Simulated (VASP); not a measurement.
# A VASP study of MnSb (PBE + U): structure first, properties next

Aim: relax MnSb, then compute properties on the relaxed cell. The steps: magnetic order: ferromagnetic, magnetic order: antiferromagnetic within the cell, magnetic order: antiferromagnetic, q = (0, 0, 1/2), magnetic order: antiferromagnetic, q = (1/2, 1/2, 1/2), magnetic order: antiferromagnetic, q = (1/2, 1/2, 0), the orders side by side, relaxing cell and atoms (PBE + U), second relaxation, single point with fields (PBE + U), bands along the symmetry lines (PBE + U), density of states (PBE + U), volume scan with PBE + U, fit for PBE + U and independent-particle dielectric function (PBE + U). The start is a cell from a database of measured crystal structures.

Method: PBE, DFT+U (Mn d 4 eV), spin-polarised from a ferromagnetic start; plane waves and PAW (Mn_pv, Sb), in the first sound run; inputs show where later runs differ, in VASP 6.6.1.

Report form: the programs' logs are mostly left out.

The database entry behind the starting cell differs from later determinations by our own check (a about 0.5 % long), so it need not match the best structure at ambient conditions.

**1. The structure**

It takes space group P6_3/mmc (No. 194, hexagonal). The conventional cell has a = 4.150 Å, b = 4.150 Å, c = 5.780 Å, α = 90.00°, β = 90.00°, γ = 120.00°. Nearest to Mn lie 6 Sb at 2.80 Å and 2 Mn at 2.89 Å. Nearest to Sb lie 6 Mn at 2.80 Å. Farther neighbours are not listed.

As a file:

```cif
data_structure
_symmetry_space_group_name_H-M 'P6_3/mmc'
_symmetry_Int_Tables_number 194
_cell_length_a 4.1500
_cell_length_b 4.1500
_cell_length_c 5.7800
_cell_angle_alpha 90.000
_cell_angle_beta 90.000
_cell_angle_gamma 120.000
_cell_volume 86.21
loop_
_atom_site_label
_atom_site_type_symbol
_atom_site_symmetry_multiplicity
_atom_site_Wyckoff_symbol
_atom_site_fract_x
_atom_site_fract_y
_atom_site_fract_z
_atom_site_occupancy
Mn1 Mn 2 a 0.00000 0.00000 0.00000 1
Sb1 Sb 2 c 0.33333 0.66667 0.25000 1
```

**2. Magnetic order: ferromagnetic**

The properties of a magnet depend on its order, so a few collinear patterns are compared first on the cell as listed, beginning with all moments parallel. PBE, the usual starting point, adds the gradient of the density. A Hubbard U penalises fractional filling of the localised shell, which semilocal functionals favour.

The input, INCAR:

```
SYSTEM = MnSb
PREC = Accurate
ENCUT = 400
EDIFF = 1E-06
NELM = 100
ISMEAR = 0
SIGMA = 0.05
LREAL = .FALSE.
ALGO = Normal
GGA = PE
NBANDS = 31
ISPIN = 2
MAGMOM = 4 4 0 0
LDAU = .TRUE.
LDAUTYPE = 2
LDAUL = 2 -1
LDAUU = 4 0
LDAUJ = 0 0
LDAUPRINT = 1
LASPH = .TRUE.
LMAXMIX = 4
LORBIT = 11
LWAVE = .FALSE.
LCHARG = .FALSE.
KPAR = 8
ISIF = 2
```

The input, POSCAR:

```
MnSb
1.0
    4.1500000000      0.0000000000      0.0000000000
   -2.0750000000      3.5940054257      0.0000000000
    0.0000000000      0.0000000000      5.7800000000
Mn Sb
2 2
Direct
    0.0000000000      0.0000000000      0.0000000000
    0.0000000000      0.0000000000      0.5000000000
    0.3333333333      0.6666666667      0.2500000000
    0.6666666667      0.3333333333      0.7500000000
```

The input, KPOINTS:

```
Automatic mesh
0
Gamma
6 6 4
0 0 0
```

The projector-augmented-wave data sets are Mn_pv and Sb (PBE family, release 64).

On the command line:

```bash
$ mpirun -np 8 vasp_std
```

Run time: 8.6 s. Hardware: 8 MPI ranks of Intel Xeon 6975P-C (Granite Rapids), shared host; peak memory 1.9 GiB; 62 s of CPU time.

The k-mesh is coarse for a metal. A U on the itinerant d states of such a compound is hard to justify; it moves the bands at the Fermi level and favours large moments. At this level the cell is under a pressure of 7.3 GPa, so at these settings it is away from equilibrium.

Numbers from this step:

| Item | Value |
| --- | --- |
| SCF cycles | 15 |
| electrons | 36 |
| bands | 31 |
| irreducible k-points | 21 |
| symmetry operations | 24 |
| free energy (TOTEN) | -22.21 eV |
| energy at zero smearing | -22.21 eV |
| Fermi energy | 7.792 eV |
| pressure | 7.324 GPa |
| moment of the cell, from the last line of the log | 8.111 μB |
| metallic | yes |

Spin moment in the PAW sphere by atom:

```
atom  spin moment in the PAW sphere (μB)
 Mn1                                4.21
 Mn2                                4.21
 Sb3                               -0.19
 Sb4                               -0.19
```

The run ends ferromagnetic with a largest moment of 4.21 μB, and the mesh shows no gap.

**3. Magnetic order: antiferromagnetic within the cell**

This step: PBE, DFT+U (Mn d 4 eV), spin-polarised from an antiferromagnetic start; plane waves and PAW (Mn_pv, Sb) (VASP 6.6.1).

Next, a pattern with opposite moments.

Changes to INCAR since step 2:

```diff
@@ -10,5 +10,5 @@
 GGA = PE
-NBANDS = 31
+NBANDS = 26
 ISPIN = 2
-MAGMOM = 4 4 0 0
+MAGMOM = 4 -4 0 0
 LDAU = .TRUE.
```

POSCAR is that of step 2.

KPOINTS is that of step 2.

On the command line:

```bash
$ mpirun -np 8 vasp_std
```

It took 8.8 s on 8 MPI ranks; peak memory 1.9 GiB.

At this level the cell is under a pressure of 7.0 GPa, so at these settings it is away from equilibrium.

This step gave:

```yaml
scf_cycles: 16
bands: 26
free_energy_toten: -21.95 eV
energy_at_zero_smearing: -21.95 eV
fermi_energy: 7.832 eV
pressure: 6.975 GPa
```

Spin moment in the PAW sphere by atom:

```
atom  spin moment in the PAW sphere (μB)
 Mn1                                4.22
 Mn2                               -4.22
 Sb3                                0.00
 Sb4                                0.00
```

The energy lies +64.4 meV an atom from the first pattern. The run ends antiferromagnetic with a largest moment of 4.22 μB, and the mesh shows no gap.

**4. Magnetic order: antiferromagnetic, q = (0, 0, 1/2)**

System of this step: MnSb. It takes space group P6_3/mmc (No. 194, hexagonal). The conventional cell has a = 4.150 Å, b = 4.150 Å, c = 5.780 Å, α = 90.00°, β = 90.00°, γ = 120.00°. Nearest to Mn lie 6 Sb at 2.80 Å and 2 Mn at 2.89 Å. Nearest to Sb lie 6 Mn at 2.80 Å. Farther neighbours are not listed.

Next, a pattern with opposite moments, which needs a doubled cell; q is given in the reciprocal vectors of the primitive cell.

Changes to INCAR since step 3:

```diff
@@ -10,5 +10,5 @@
 GGA = PE
-NBANDS = 26
+NBANDS = 48
 ISPIN = 2
-MAGMOM = 4 -4 0 0
+MAGMOM = 4 -4 4 -4 0 0 0 0
 LDAU = .TRUE.
```

The input, POSCAR:

```
MnSb
1.0
    4.1500000000      0.0000000000      0.0000000000
   -2.0750000000      3.5940054257      0.0000000000
    0.0000000000      0.0000000000     11.5600000000
Mn Sb
4 4
Direct
    0.0000000000      0.0000000000      0.0000000000
    0.0000000000      0.0000000000      0.5000000000
    0.0000000000      0.0000000000      0.2500000000
    0.0000000000      0.0000000000      0.7500000000
    0.3333333333      0.6666666667      0.1250000000
    0.3333333333      0.6666666667      0.6250000000
    0.6666666667      0.3333333333      0.3750000000
    0.6666666667      0.3333333333      0.8750000000
```

The input, KPOINTS:

```
Automatic mesh
0
Gamma
6 6 2
0 0 0
```

On the command line:

```bash
$ mpirun -np 8 vasp_std
```

It took 23 s on 8 MPI ranks; peak memory 2.8 GiB.

Numbers from this step:

```yaml
scf_cycles: 17
electrons: 72
bands: 48
irreducible_k_points: 14
symmetry_operations: 12
free_energy_toten: -44.13 eV
energy_at_zero_smearing: -44.13 eV
fermi_energy: 8.079 eV
pressure: 7.011 GPa
```

Spin moment in the PAW sphere by atom:

```
atom  spin moment in the PAW sphere (μB)
 Mn1                                4.21
 Mn2                               -4.21
 Mn3                                4.21
 Mn4                               -4.21
 Sb5                               -0.19
 Sb6                                0.19
 Sb7                                0.00
 Sb8                                0.00
```

Force by atom:

```
atom  x (eV/Å)  y (eV/Å)  z (eV/Å)   size
 Mn1     0.000     0.000    -0.328  0.328
 Mn2     0.000     0.000    -0.328  0.328
 Mn3     0.000     0.000     0.328  0.328
 Mn4     0.000     0.000     0.328  0.328
 Sb5     0.000     0.000     0.000  0.000
 Sb6     0.000     0.000     0.000  0.000
 Sb7     0.000     0.000     0.000  0.000
 Sb8     0.000     0.000     0.000  0.000
```

The energy lies +35.8 meV an atom from the first pattern. The run ends antiferromagnetic with a largest moment of 4.21 μB, and the mesh shows no gap.

**5. Magnetic order: antiferromagnetic, q = (1/2, 1/2, 1/2)**

INCAR is that of step 4.

The input, POSCAR:

```
MnSb
1.0
    8.3000000000      0.0000000000      0.0000000000
    2.0750000000      3.5940054257      0.0000000000
    4.1500000000      0.0000000000      5.7800000000
Mn Sb
4 4
Direct
    0.0000000000      0.0000000000      0.0000000000
    0.5000000000      0.0000000000      0.0000000000
    0.7500000000      0.0000000000      0.5000000000
    0.2500000000      0.0000000000      0.5000000000
    0.7083333333      0.6666666667      0.2500000000
    0.2083333333      0.6666666667      0.2500000000
    0.7916666667      0.3333333333      0.7500000000
    0.2916666667      0.3333333333      0.7500000000
```

The input, KPOINTS:

```
Automatic mesh
0
Gamma
6 6 6
0 0 0
```

On the command line:

```bash
$ mpirun -np 8 vasp_std
```

It took 57 s on 8 MPI ranks; peak memory 4.4 GiB; 7.3 min of CPU time.

Numbers from this step:

```
SCF cycles              : 16
irreducible k-points    : 46
symmetry operations     : 4
free energy (TOTEN)     : -43.89 eV
energy at zero smearing : -43.89 eV
Fermi energy            : 7.799 eV
pressure                : 7.318 GPa
```

Spin moment in the PAW sphere by atom:

```
atom  spin moment in the PAW sphere (μB)
 Mn1                                4.17
 Mn2                               -4.17
 Mn3                                4.17
 Mn4                               -4.17
 Sb5                               -0.08
 Sb6                                0.08
 Sb7                                0.00
 Sb8                                0.00
```

Force by atom:

```
atom  x (eV/Å)  y (eV/Å)  z (eV/Å)   size
 Mn1    -0.143     0.082    -0.088  0.187
 Mn2    -0.143     0.082    -0.088  0.187
 Mn3    -0.143     0.082     0.088  0.187
 Mn4    -0.143     0.082     0.088  0.187
 Sb5     0.059    -0.034     0.000  0.068
 Sb6     0.059    -0.034     0.000  0.068
 Sb7     0.226    -0.130     0.000  0.261
 Sb8     0.226    -0.130     0.000  0.261
```

The energy lies +66.1 meV an atom from the first pattern. The run ends antiferromagnetic with a largest moment of 4.17 μB, and the mesh shows no gap.

**6. Magnetic order: antiferromagnetic, q = (1/2, 1/2, 0)**

INCAR is that of step 5.

The input, POSCAR:

```
MnSb
1.0
    8.3000000000      0.0000000000      0.0000000000
    2.0750000000      3.5940054257      0.0000000000
    0.0000000000      0.0000000000      5.7800000000
Mn Sb
4 4
Direct
    0.0000000000      0.0000000000      0.0000000000
    0.5000000000      0.0000000000      0.0000000000
    0.0000000000      0.0000000000      0.5000000000
    0.5000000000      0.0000000000      0.5000000000
    0.8333333333      0.6666666667      0.2500000000
    0.3333333333      0.6666666667      0.2500000000
    0.1666666667      0.3333333333      0.7500000000
    0.6666666667      0.3333333333      0.7500000000
```

The input, KPOINTS:

```
Automatic mesh
0
Gamma
6 6 4
0 0 0
```

On the command line:

```bash
$ mpirun -np 8 vasp_std
```

The job ended after 77 s (8 MPI ranks; peak memory 4.2 GiB; 9.9 min of CPU time).

At this level the cell is under a pressure of 7.2 GPa, so at these settings it is away from equilibrium.

Numbers from this step:

```yaml
irreducible_k_points: 48
symmetry_operations: 8
free_energy_toten: -43.71 eV
energy_at_zero_smearing: -43.71 eV
fermi_energy: 7.970 eV
pressure: 7.232 GPa
```

Spin moment in the PAW sphere by atom:

```
atom  spin moment in the PAW sphere (μB)
 Mn1                                4.18
 Mn2                               -4.18
 Mn3                                4.18
 Mn4                               -4.18
 Sb5                               -0.02
 Sb6                                0.02
 Sb7                               -0.02
 Sb8                                0.02
```

Force by atom:

```
atom  x (eV/Å)  y (eV/Å)  z (eV/Å)   size
 Mn1     0.000     0.000     0.000  0.000
 Mn2     0.000     0.000     0.000  0.000
 Mn3     0.000     0.000     0.000  0.000
 Mn4     0.000     0.000     0.000  0.000
 Sb5     0.110    -0.063     0.000  0.127
 Sb6     0.110    -0.063     0.000  0.127
 Sb7    -0.110     0.063     0.000  0.127
 Sb8    -0.110     0.063     0.000  0.127
```

The energy lies +88.1 meV an atom from the first pattern. The run ends antiferromagnetic with a largest moment of 4.18 μB, and the mesh shows no gap.

**7. The orders side by side**

This step: collinear orders at PBE, DFT+U (Mn d 4 eV); plane waves and PAW (VASP 6.6.1).

This step runs nothing: it gathers the runs above.

Patterns, by row:

```
                                 start  atoms  energy less that of the first (meV/atom)  largest site moment (μB)          end state
                         ferromagnetic      4                                         0                      4.21      ferromagnetic
     antiferromagnetic within the cell      4                                      64.4                      4.22  antiferromagnetic
    antiferromagnetic, q = (0, 0, 1/2)      8                                      35.8                      4.21  antiferromagnetic
antiferromagnetic, q = (1/2, 1/2, 1/2)      8                                      66.1                      4.17  antiferromagnetic
  antiferromagnetic, q = (1/2, 1/2, 0)      8                                      88.1                      4.18  antiferromagnetic
```

The session goes on in the lowest magnetic state found: ferromagnetic. The next one lies 35.8 meV an atom higher.

**8. Relaxing cell and atoms (PBE + U)**

This step: PBE, DFT+U (Mn d 4 eV), spin-polarised from a ferromagnetic start; plane waves and PAW (Mn_pv, Sb) (VASP 6.6.1).

System of this step: MnSb. Symmetry: P6_3/mmc, No. 194, hexagonal system. The conventional cell has a = 4.150 Å, b = 4.150 Å, c = 5.780 Å, α = 90.00°, β = 90.00°, γ = 120.00°. Nearest to Mn lie 6 Sb at 2.80 Å and 2 Mn at 2.89 Å. Nearest to Sb lie 6 Mn at 2.80 Å. Farther neighbours are not listed.

Properties are meant for the cell that this level of theory prefers, so cell and atoms are relaxed first (ISIF = 3) until forces and stress are small; EDIFFG sets the threshold.

Changes to INCAR since step 6:

```diff
@@ -10,5 +10,5 @@
 GGA = PE
-NBANDS = 48
+NBANDS = 31
 ISPIN = 2
-MAGMOM = 4 -4 4 -4 0 0 0 0
+MAGMOM = 4.21 4.21 -0.19 -0.19
 LDAU = .TRUE.
@@ -25,2 +25,5 @@
 KPAR = 8
-ISIF = 2
+IBRION = 2
+NSW = 60
+ISIF = 3
+EDIFFG = -0.01
```

The input, POSCAR:

```
MnSb
1.0
    4.1500000000      0.0000000000      0.0000000000
   -2.0750000000      3.5940054257      0.0000000000
    0.0000000000      0.0000000000      5.7800000000
Mn Sb
2 2
Direct
    0.0000000000      0.0000000000      0.0000000000
    0.0000000000      0.0000000000      0.5000000000
    0.3333333333      0.6666666667      0.2500000000
    0.6666666667      0.3333333333      0.7500000000
```

KPOINTS is that of step 6.

On the command line:

```bash
$ mpirun -np 8 vasp_std
```

Run time: 64 s. Hardware: 8 MPI ranks; peak memory 2.1 GiB.

The magnetic order is the lowest of the few collinear ones that converged above; longer or canted patterns were not tried. After so large a change of volume the plane waves of the start cell no longer fit, so the final stress carries a basis-set error. The run keeps the 24 symmetry operations of its start, so it cannot find a distortion of lower symmetry.

Step by step:

```
step  energy less that of the first step (eV)  largest force (eV/Å)  pressure (GPa)  volume (Å³)
   1                                   0.0000                0.0000            7.33        86.21
   2                                  -0.2001                0.0000           -1.50        99.10
   3                                  -0.2132                0.0000           -0.04        96.24
   4                                  -0.2132                0.0000           -0.13        96.44
   5                                  -0.2145                0.0000           -0.09        96.40
   6                                  -0.2150                0.0000           -0.05        96.35
```

```
conventional cell, symmetrised  before  after   change
                         a (Å)   4.150  4.277   +3.1 %
                         b (Å)   4.150  4.277   +3.1 %
                         c (Å)   5.780  6.082   +5.2 %
              volume (Å³/atom)   21.55  24.09  +11.8 %
```

Final coordinates:

```
Mn Sb
1.0
     4.27682    0.00000    0.00000
    -2.13841    3.70384    0.00000
     0.00000    0.00000    6.08222
Mn Sb
2 2
Direct
  0.00000 0.00000 0.00000
  0.00000 0.00000 0.50000
  0.33333 0.66667 0.25000
  0.66667 0.33333 0.75000
```

Numbers from this step:

```
electrons                                         : 36
bands                                             : 31
irreducible k-points                              : 21
symmetry operations                               : 24
free energy (TOTEN)                               : -22.42 eV
energy at zero smearing                           : -22.42 eV
Fermi energy                                      : 6.507 eV
pressure                                          : -0.05285 GPa
moment of the cell, from the last line of the log : 8.289 μB
SCF cycles over all ionic steps                   : 62
```

Spin moment in the PAW sphere by atom:

```
atom  spin moment in the PAW sphere (μB)
 Mn1                                4.33
 Mn2                                4.33
 Sb3                               -0.21
 Sb4                               -0.21
```

It ends with forces that vanish by symmetry and a pressure of -0.05 GPa.

**9. Second relaxation**

The basis stayed that of the start cell while the cell moved. A rerun from the cell reached resets it; the error of the finite cutoff stays.

INCAR is that of step 8.

The input, POSCAR:

```
MnSb
1.0
    4.2768226111      0.0000000000      0.0000000000
   -2.1384113055      3.7038370287      0.0000000000
    0.0000000000      0.0000000000      6.0822175171
Mn Sb
2 2
Direct
    0.0000000000      0.0000000000      0.0000000000
    0.0000000000      0.0000000000      0.5000000000
    0.3333333333      0.6666666667      0.2500000000
    0.6666666667      0.3333333333      0.7500000000
```

KPOINTS is that of step 8.

On the command line:

```bash
$ mpirun -np 8 vasp_std
```

The job ended after 25 s (8 MPI ranks; peak memory 2 GiB).

Little changed from the start: no atom moved by 0.005 Å and no cell edge by 0.1 %.

Numbers from this step:

* free energy (TOTEN): -22.45 eV
* energy at zero smearing: -22.45 eV
* Fermi energy: 6.528 eV
* pressure: 0.02318 GPa
* moment of the cell, from the last line of the log: 8.287 μB
* SCF cycles over all ionic steps: 22

It ends with forces that vanish by symmetry and a pressure of 0.02 GPa.

(Part 1 of 3 ends here.)

[Lines on the potential files, build, host, timing and source positions are cut from VASP's logs without a mark.]

[Logs are printed without paths, hosts, clocks, repeated set-up lines and the standing remarks that a program may print on its own settings, such as how far it seeks lower states.]

[Hosts, paths, dates, database ids (printed as entryN), source tags and the programs' standing remarks are cut or masked in the printed files.]

[A measured line is paired with the nearest computed mode of its activity, which favours agreement.]

[In band tables of VASP the shares of atoms and orbitals are scaled to a sum of 1 inside the atoms' spheres.]
